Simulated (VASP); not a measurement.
# Cd3Hg (P6_3/mmc) in VASP: single point with PBEsol

Aim: the single point of Cd3Hg with PBEsol.

All numbers are computed with VASP 6.6.1; they aren't measurements. Logs are shortened: lines on timing, memory, paths and dates and some standing lists are left out, and cuts for length are marked.

## (1) The cell of the first run

The structure is hexagonal, space group P6_3/mmc (No. 194). The conventional cell has a = 6.275 Å, b = 6.275 Å, c = 5.198 Å, α = 90.00°, β = 90.00°, γ = 120.00°. Cd (site symmetry mm2) has 8 Cd at 3.13 to 3.17 Å and 4 Hg at 3.14 to 3.17 Å within 4.1 Å. Within 4.1 Å of Hg (site symmetry -6m2) lie 12 Cd at 3.14 to 3.17 Å.

## (2) Single point, PBEsol

INCAR reads:

```
SYSTEM = Cd3Hg
ALGO = Normal
EDIFF = 1E-7
ENCUT = 520
GGA = PS
ISIF = 2
ISMEAR = 1
LASPH = .True.
LCHARG = .False.
LREAL = .False.
LWAVE = .False.
NBANDS = 58
NELM = 60
PREC = Accurate
SIGMA = 0.1
```

KPOINTS reads:

```
k-points
0
Gamma
  4 4 5
  0 0 0
```

POSCAR reads:

```
Cd3Hg
1.0
    6.2749030000      0.0000000000      0.0000000000
   -3.1374510000      5.4342250000      0.0000000000
    0.0000000000      0.0000000000      5.1984440000
Cd Hg
6 2
Direct
    0.3326690000      0.1663350000      0.7500000000
    0.8336650000      0.1663350000      0.7500000000
    0.8336650000      0.6673310000      0.7500000000
    0.6673310000      0.8336650000      0.2500000000
    0.1663350000      0.8336650000      0.2500000000
    0.1663350000      0.3326690000      0.2500000000
    0.6666670000      0.3333330000      0.2500000000
    0.3333330000      0.6666670000      0.7500000000
```

Potentials or basis: VASP PAW PBE potentials, release 64 (Cd, Hg).

Run with:

```
> cat potpaw_PBE.64/Cd/POTCAR potpaw_PBE.64/Hg/POTCAR > POTCAR
> mpirun -np 1 vasp_std > vasp.out
```

OUTCAR:

```text
SYSTEM = Cd3Hg
   EDIFF = 1E-7
   ENCUT = 520
   GGA = PS
   ISIF = 2
   ISMEAR = 1
   LASPH = .True.
   LREAL = .False.
   NELM = 60
   PREC = Accurate

 ion  position               nearest neighbor table
   1  0.333  0.166  0.750-   3 3.13   2 3.13   8 3.14   8 3.14   3 3.14   2 3.14   6 3.17   6 3.17
                             5 3.17   5 3.17   7 3.17   7 3.17
   2  0.834  0.166  0.750-   3 3.13   1 3.13   8 3.14   8 3.14   3 3.14   1 3.14   4 3.17   4 3.17
                             6 3.17   6 3.17   7 3.17   7 3.17
   3  0.834  0.667  0.750-   2 3.13   1 3.13   8 3.14   8 3.14   2 3.14   1 3.14   4 3.17   4 3.17
                             5 3.17   5 3.17   7 3.17   7 3.17
   4  0.667  0.834  0.250-   6 3.13   5 3.13   7 3.14   7 3.14   6 3.14   5 3.14   3 3.17   3 3.17
                             2 3.17   2 3.17   8 3.17   8 3.17
   5  0.166  0.834  0.250-   6 3.13   4 3.13   7 3.14   7 3.14   6 3.14   4 3.14   1 3.17   1 3.17
                             3 3.17   3 3.17   8 3.17   8 3.17
   6  0.166  0.333  0.250-   5 3.13   4 3.13   7 3.14   7 3.14   5 3.14   4 3.14   1 3.17   1 3.17
                             2 3.17   2 3.17   8 3.17   8 3.17
   7  0.667  0.333  0.250-   4 3.14   4 3.14   5 3.14   5 3.14   6 3.14   6 3.14   2 3.17   2 3.17
                             3 3.17   3 3.17   1 3.17   1 3.17
   8  0.333  0.667  0.750-   1 3.14   1 3.14   2 3.14   2 3.14   3 3.14   3 3.14   5 3.17   5 3.17
                             6 3.17   6 3.17   4 3.17   4 3.17

  LATTYP: Found a hexagonal cell.
 ALAT       =     6.2749030000
 C/A-ratio  =     0.8284500972

  Lattice vectors:

 A1 = (   6.2749030000,   0.0000000000,   0.0000000000)
 A2 = (  -3.1374510000,   5.4342250000,   0.0000000000)
 A3 = (   0.0000000000,   0.0000000000,   5.1984440000)

Analysis of symmetry for initial positions (statically):
=====================================================================
 Subroutine PRICEL returns:
 Original cell was already a primitive cell.

 Routine SETGRP: Setting up the symmetry group for a
 hexagonal supercell.

 Subroutine GETGRP returns: Found 24 space group operations
 (whereof 12 operations were pure point group operations)
 out of a pool of 24 trial point group operations.

The static configuration has the point symmetry D_3d.
 The point group associated with its full space group is D_6h.

Analysis of symmetry for dynamics (positions and initial velocities):
=====================================================================
 Subroutine PRICEL returns:
 Original cell was already a primitive cell.

 Routine SETGRP: Setting up the symmetry group for a
 hexagonal supercell.

 Subroutine GETGRP returns: Found 24 space group operations
 (whereof 12 operations were pure point group operations)
 out of a pool of 24 trial point group operations.

The dynamic configuration has the point symmetry D_3d.
 The point group associated with its full space group is D_6h.

 Subroutine INISYM returns: Found 24 space group operations
 (whereof 12 operations are pure point group operations),
 and found     1 'primitive' translations

----------------------------------------------------------------------------------------

                                     Primitive cell

  volume of cell :     177.2630

  direct lattice vectors                    reciprocal lattice vectors
     6.274903000  0.000000000  0.000000000     0.159365013  0.092009426  0.000000000
    -3.137451000  5.434225000  0.000000000     0.000000000  0.184018880  0.000000000
     0.000000000  0.000000000  5.198444000     0.000000000  0.000000000  0.192365254

  length of vectors
     6.274903000  6.274902400  5.198444000     0.184018863  0.184018880  0.192365254

  position of ions in fractional coordinates (direct lattice)
     0.332669000  0.166335000  0.750000000
     0.833665000  0.166335000  0.750000000
     0.833665000  0.667331000  0.750000000
     0.667331000  0.833665000  0.250000000
     0.166335000  0.833665000  0.250000000
     0.166335000  0.332669000  0.250000000
     0.666667000  0.333333000  0.250000000
     0.333333000  0.666667000  0.750000000

  ion indices of the primitive-cell ions
   primitive index   ion index
                 1           1
                 2           2
                 3           3
                 4           4
                 5           5
                 6           6
                 7           7
                 8           8

----------------------------------------------------------------------------------------

 KPOINTS: k-points

Automatic generation of k-mesh.
 Grid dimensions read from file:
 generate k-points for:    4    4    5

 Generating k-lattice:

  Cartesian coordinates                     Fractional coordinates (reciprocal lattice)
     0.039841253  0.023002356  0.000000000     0.250000000  0.000000000  0.000000000
     0.000000000  0.046004720  0.000000000     0.000000000  0.250000000  0.000000000
     0.000000000  0.000000000  0.038473051     0.000000000  0.000000000  0.200000000

  Length of vectors
     0.046004716  0.046004720  0.038473051

  Shift w.r.t. Gamma in fractional coordinates (k-lattice)
     0.000000000  0.000000000  0.000000000

 Subroutine IBZKPT returns following result:
 ===========================================

 Found     12 irreducible k-points:

 Following reciprocal coordinates:
            Coordinates               Weight
  0.000000  0.000000  0.000000      1.000000
  0.250000  0.000000  0.000000      6.000000
  0.500000  0.000000  0.000000      3.000000
  0.250000  0.250000  0.000000      6.000000
  0.000000  0.000000  0.200000      2.000000
  0.250000  0.000000  0.200000     12.000000
  0.500000  0.000000  0.200000      6.000000
  0.250000  0.250000  0.200000     12.000000
  0.000000  0.000000  0.400000      2.000000
  0.250000  0.000000  0.400000     12.000000
  0.500000  0.000000  0.400000      6.000000
  0.250000  0.250000  0.400000     12.000000
   k-points           NKPTS =     12   k-points in BZ     NKDIM =     12   number of bands    NBANDS=     58
   number of dos      NEDOS =    301   number of ions     NIONS =      8
   total plane-waves  NPLWV =  92160
   dimension x,y,z NGX =    48 NGY =   48 NGZ =   40
   dimension x,y,z NGXF=    96 NGYF=   96 NGZF=   80
   ions per type =               6   2
   NGX,Y,Z   is equivalent  to a cutoff of  12.72, 12.72, 12.79 a.u.
   NGXF,Y,Z  is equivalent  to a cutoff of  25.43, 25.43, 25.58 a.u.
 SYSTEM =  Cd3Hg
   PREC   = accura    normal or accurate (medium, high low for compatibility)
   ISTART =      0    job   : 0-new  1-cont  2-samecut
   ICHARG =      2    charge: 1-file 2-atom 10-const
   ISPIN  =      1    spin polarized calculation?
   LNONCOLLINEAR =      F non collinear calculations
   LSORBIT =      F    spin-orbit coupling
   LASPH  =      T    aspherical Exc in radial PAW
   ENCUT  =  520.0 eV  38.22 Ry    6.18 a.u.  11.67 11.67  9.67*2*pi/ulx,y,z
   NELM   =     60;   NELMIN=  2; NELMDL= -5     # of ELM steps
   EDIFF  = 0.1E-06   stopping-criterion for ELM
   LREAL  =      F    real-space projection
   EDIFFG = 0.1E-05   stopping-criterion for IOM
   NSW    =      0    number of steps for IOM
   IBRION =     -1    ionic relax: 0-MD 1-quasi-New 2-CG
   NFREE  =      0    steps in history (QN), initial steepest desc. (CG)
   ISIF   =      2    stress and relaxation
   ISYM   =      2    0-nonsym 1-usesym 2-fastsym
   POTIM  = 0.5000    time-step for ionic-motion
   TEBEG  =    0.0;   TEEND  =   0.0 temperature during run
   PSTRESS=    0.0 pullay stress
   NELECT =      96.0000    total number of electrons
   NUPDOWN=      -1.0000    fix difference up-down
   EMIN   =  10.00;   EMAX   =-10.00  energy-range for DOS
   EFERMI =   0.00;   METHOD = LEGACY
   ISMEAR =     1;   SIGMA  =   0.10  broadening in eV -4-tet -1-fermi 0-gaus
   EFERMI_NEDOS =   21; number of points for ismear=-14 and -15
   IALGO  =     38    algorithm
   IMIX   =      4    mixing-type and parameters
     AMIX     =   0.40;   BMIX     =  1.00
     AMIX_MAG =   1.60;   BMIX_MAG =  1.00
  volume/ion in A,a.u.               =      22.16       149.53
  Fermi-wavevector in a.u.,A,eV,Ry     =   1.334420  2.521688 24.227581  1.780677
  Thomas-Fermi vector in A             =   2.463203
   LORBIT       =      0    0 simple, 1 ext, 2 COOP (PROOUT), +10 PAW based schemes
   GGA     = PS    functional components
   LHFCALC =     F    Hartree Fock is set to
   AEXX    =    0.0000 exact exchange contribution
   IVDW    =     0    specifies the selected vdW correction
   LEPSILON=     F    determine dielectric tensor
   LRPA    =     F    only Hartree local field effects (RPA)
 non-spin polarized calculation
 Methfessel and Paxton  Order N= 1 SIGMA  =   0.10
  energy-cutoff  :      520.00
  volume of cell :      177.26
 maximum number of plane-waves:      4792
 NGX is ok and might be reduce to    48
   NGX = 23   NGY = 23   NGZ = 19

 number of electron      95.9999987 magnetization

 Free energy of the ion-electron system (eV)
  ---------------------------------------------------
  ext. energy  EPLUGINS =         0.00000000
  ---------------------------------------------------
  free energy    TOTEN  =        -8.31920644 eV

  energy without entropy =       -8.31922555  energy(sigma->0) =       -8.31921281

 E-fermi :   2.8109     XC(G=0): -11.1698

 val. band max:        2.7534836615   @ k =   0.2500   0.2500   0.0000
 cond. band min:       2.8628357042   @ k =   0.2500   0.0000   0.2000
 fundamental gap:      0.1093520427
 Fermi energy:         2.8109370201

 k-point     1 :       0.0000    0.0000    0.0000
  band No.  band energies     occupation
      1      -6.8484      2.00000
      2      -6.7810      2.00000
      3      -6.7810      2.00000
      4      -6.7635      2.00000
      5      -6.7036      2.00000
      6      -6.6439      2.00000
[... 50 lines left out ...]
     57       6.5407      0.00000
     58       6.5407      0.00000

 k-point     2 :       0.2500    0.0000    0.0000
  band No.  band energies     occupation
      1      -6.7542      2.00000
      2      -6.7065      2.00000
      3      -6.6521      2.00000
      4      -6.6466      2.00000
      5      -6.6452      2.00000
      6      -6.5463      2.00000
[... 50 lines left out ...]
     57       7.3432      0.00000
     58       8.0738      0.00000

 k-point     3 :       0.5000    0.0000    0.0000
  band No.  band energies     occupation
      1      -6.6709      2.00000
      2      -6.5791      2.00000
      3      -6.5614      2.00000
      4      -6.4957      2.00000
      5      -6.4838      2.00000
      6      -6.4376      2.00000
[... 484 lines left out ...]
      3      -6.5432      2.00000
      4      -6.5410      2.00000
      5      -6.4599      2.00000
      6      -6.4475      2.00000
[... 50 lines left out ...]
     57       7.9136      0.00000
     58       7.9841      0.00000

 k-point    12 :       0.2500    0.2500    0.4000
  band No.  band energies     occupation
      1      -6.6057      2.00000
      2      -6.5630      2.00000
      3      -6.5243      2.00000
      4      -6.5161      2.00000
      5      -6.4696      2.00000
      6      -6.4387      2.00000
[... 50 lines left out ...]
     57       7.9279      0.00000
     58       9.0284      0.00000

------------------------ aborting loop because EDIFF is reached ----------------------------------------

  FORCE on cell =-STRESS in cart. coord.  units (eV):
  Direction    XX          YY          ZZ          XY          YZ          ZX
  --------------------------------------------------------------------------------------
  -------------------------------------------------------------------------------------
  Total       -2.7480297     -2.7480293     -3.3898242     -0.0000003      0.0000000      0.0000000
  in kB      -24.8378502    -24.8378465    -30.6386594     -0.0000023      0.0000000      0.0000000
  external PRESSURE =     -26.7714521 kB  Pullay stress =       0.0000000 kB

 VOLUME and BASIS-vectors are now :
 -----------------------------------------------------------------------------
  energy-cutoff  :      520.00
  volume of cell :      177.26
      direct lattice vectors                 reciprocal lattice vectors
     6.274903000  0.000000000  0.000000000     0.159365013  0.092009426  0.000000000
    -3.137451000  5.434225000  0.000000000     0.000000000  0.184018880  0.000000000
     0.000000000  0.000000000  5.198444000     0.000000000  0.000000000  0.192365254

 POSITION                                       TOTAL-FORCE (eV/Angst)
 -----------------------------------------------------------------------------------
      1.56560      0.90390      3.89883         0.027098      0.015645      0.000000
      4.70930      0.90390      3.89883        -0.027098      0.015645      0.000000
      3.13745      3.62643      3.89883        -0.000000     -0.031290      0.000000
      1.57185      4.53032      1.29961        -0.027098     -0.015645      0.000000
     -1.57185      4.53032      1.29961         0.027098     -0.015645      0.000000
      0.00000      1.80780      1.29961         0.000000      0.031290      0.000000
      3.13745      1.81141      1.29961        -0.000000      0.000000      0.000000
     -0.00000      3.62282      3.89883        -0.000000      0.000000      0.000000
 -----------------------------------------------------------------------------------
    total drift:                                0.000395     -0.000228      0.000903

  FREE ENERGIE OF THE ION-ELECTRON SYSTEM (eV)
  ---------------------------------------------------
  free  energy   TOTEN  =        -8.3192064388 eV

  energy  without entropy=       -8.3192255549  energy(sigma->0) =       -8.31921281
```

Run time: 80 s. Hardware: 1 thread of Intel Xeon Platinum 8375C at 2.90GHz (Ice Lake), shared host; peak memory 0.34 GiB.

Results:

- Free energy: -8.3192 eV
- Pressure: -2.7 GPa
- Largest force: 0.031 eV/Å
- Band gap on the k mesh: zero (bands 48 and 49 overlap by 1.51 eV)

Forces on the atoms (eV/Å):
```
Cd   0.027  0.016  0.000
Cd  -0.027  0.016  0.000
Cd   0.000 -0.031  0.000
Cd  -0.027 -0.016  0.000
Cd   0.027 -0.016  0.000
Cd   0.000  0.031  0.000
Hg   0.000  0.000  0.000
Hg   0.000  0.000  0.000
```

Stress tensor (GPa, compression positive):
```
-2.48  0.00  0.00
 0.00 -2.48  0.00
 0.00  0.00 -3.06
```

Caveat: the PAW data sets were made with another functional, which shifts forces and pressure a little; spin-orbit coupling is left out, which moves the levels of the heavy elements.
